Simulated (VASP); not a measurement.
Input of a VASP 6.6.1 run:

File INCAR:

```
SYSTEM = BaSbO3
PREC = Accurate
ENCUT = 520
EDIFF = 1E-6
ISMEAR = 0
SIGMA = 0.05
LREAL = .False.
LASPH = .True.
NELM = 100
ALGO = Normal
ISIF = 2
LWAVE = .False.
LCHARG = .False.
LDIPOL = .True.
IDIPOL = 3
DIPOL = 0.5 0.5 0.500
GGA = PE
IVDW = 4
IBRION = 2
NSW = 40
EDIFFG = -0.02
```

File KPOINTS:

```
Automatic mesh
0
Gamma
  6 6 1
  0 0 0
```

The input POSCAR:

```
BaSbO3
1.0
    5.3035989904      0.0000000000      0.0000000000
   -2.6517994952      4.5930514572      0.0000000000
    0.0000000000      0.0000000000     20.7602000000
Ba O Sb
2 6 2
Selective dynamics
Direct
    0.0000000000      0.0000000000      0.3612681959  F F F
    0.0000000000      0.0000000000      0.6387318041  T T T
    0.0000000000      0.3875000000      0.4489189497  F F F
    0.6125000000      0.6125000000      0.4489189497  F F F
    0.3875000000      0.0000000000      0.4489189497  F F F
    0.3875000000      0.3875000000      0.5510810503  T T T
    0.0000000000      0.6125000000      0.5510810503  T T T
    0.6125000000      0.0000000000      0.5510810503  T T T
    0.3333333333      0.6666666666      0.5000000000  T T T
    0.6666666667      0.3333333334      0.5000000000  T T T
```

Potentials or basis: VASP PAW PBE potentials, release 64 (Ba_sv, O, Sb).

Launch:

```console
$ cat potpaw_PBE.64/Ba_sv/POTCAR potpaw_PBE.64/O/POTCAR potpaw_PBE.64/Sb/POTCAR > POTCAR
$ mpirun -np 1 vasp_std > vasp.out
```

Task: Predict the Hirshfeld charges.

Result: Ba +0.37, +0.40; O -0.42, -0.41; Sb +0.87 e.

Task: Predict the energy gained by relaxing.

Result: 86.1 meV/atom.

Final structure:
```
CELL_PARAMETERS angstrom
5.30360 0.00000 0.00000
-2.65180 4.59305 0.00000
0.00000 0.00000 20.76020
ATOMIC_POSITIONS crystal
Ba 0.00000 0.00000 0.36127
Ba 0.00000 0.00000 0.63874
O 0.00000 0.38750 0.44892
O 0.61250 0.61250 0.44892
O 0.38750 0.00000 0.44892
O 0.38115 0.38115 0.56224
O 0.00000 0.61885 0.56224
O 0.61885 0.00000 0.56224
Sb 0.33333 0.66667 0.50514
Sb 0.66667 0.33333 0.50514
```

Spin-orbit coupling is left out, which matters for the levels of Ba, Sb.

The VASP run behind this (10 atoms in its input) took 23 min of wall time on one MPI rank of AMD EPYC 9R45 (Zen 5). The host was shared, so the time is rough.
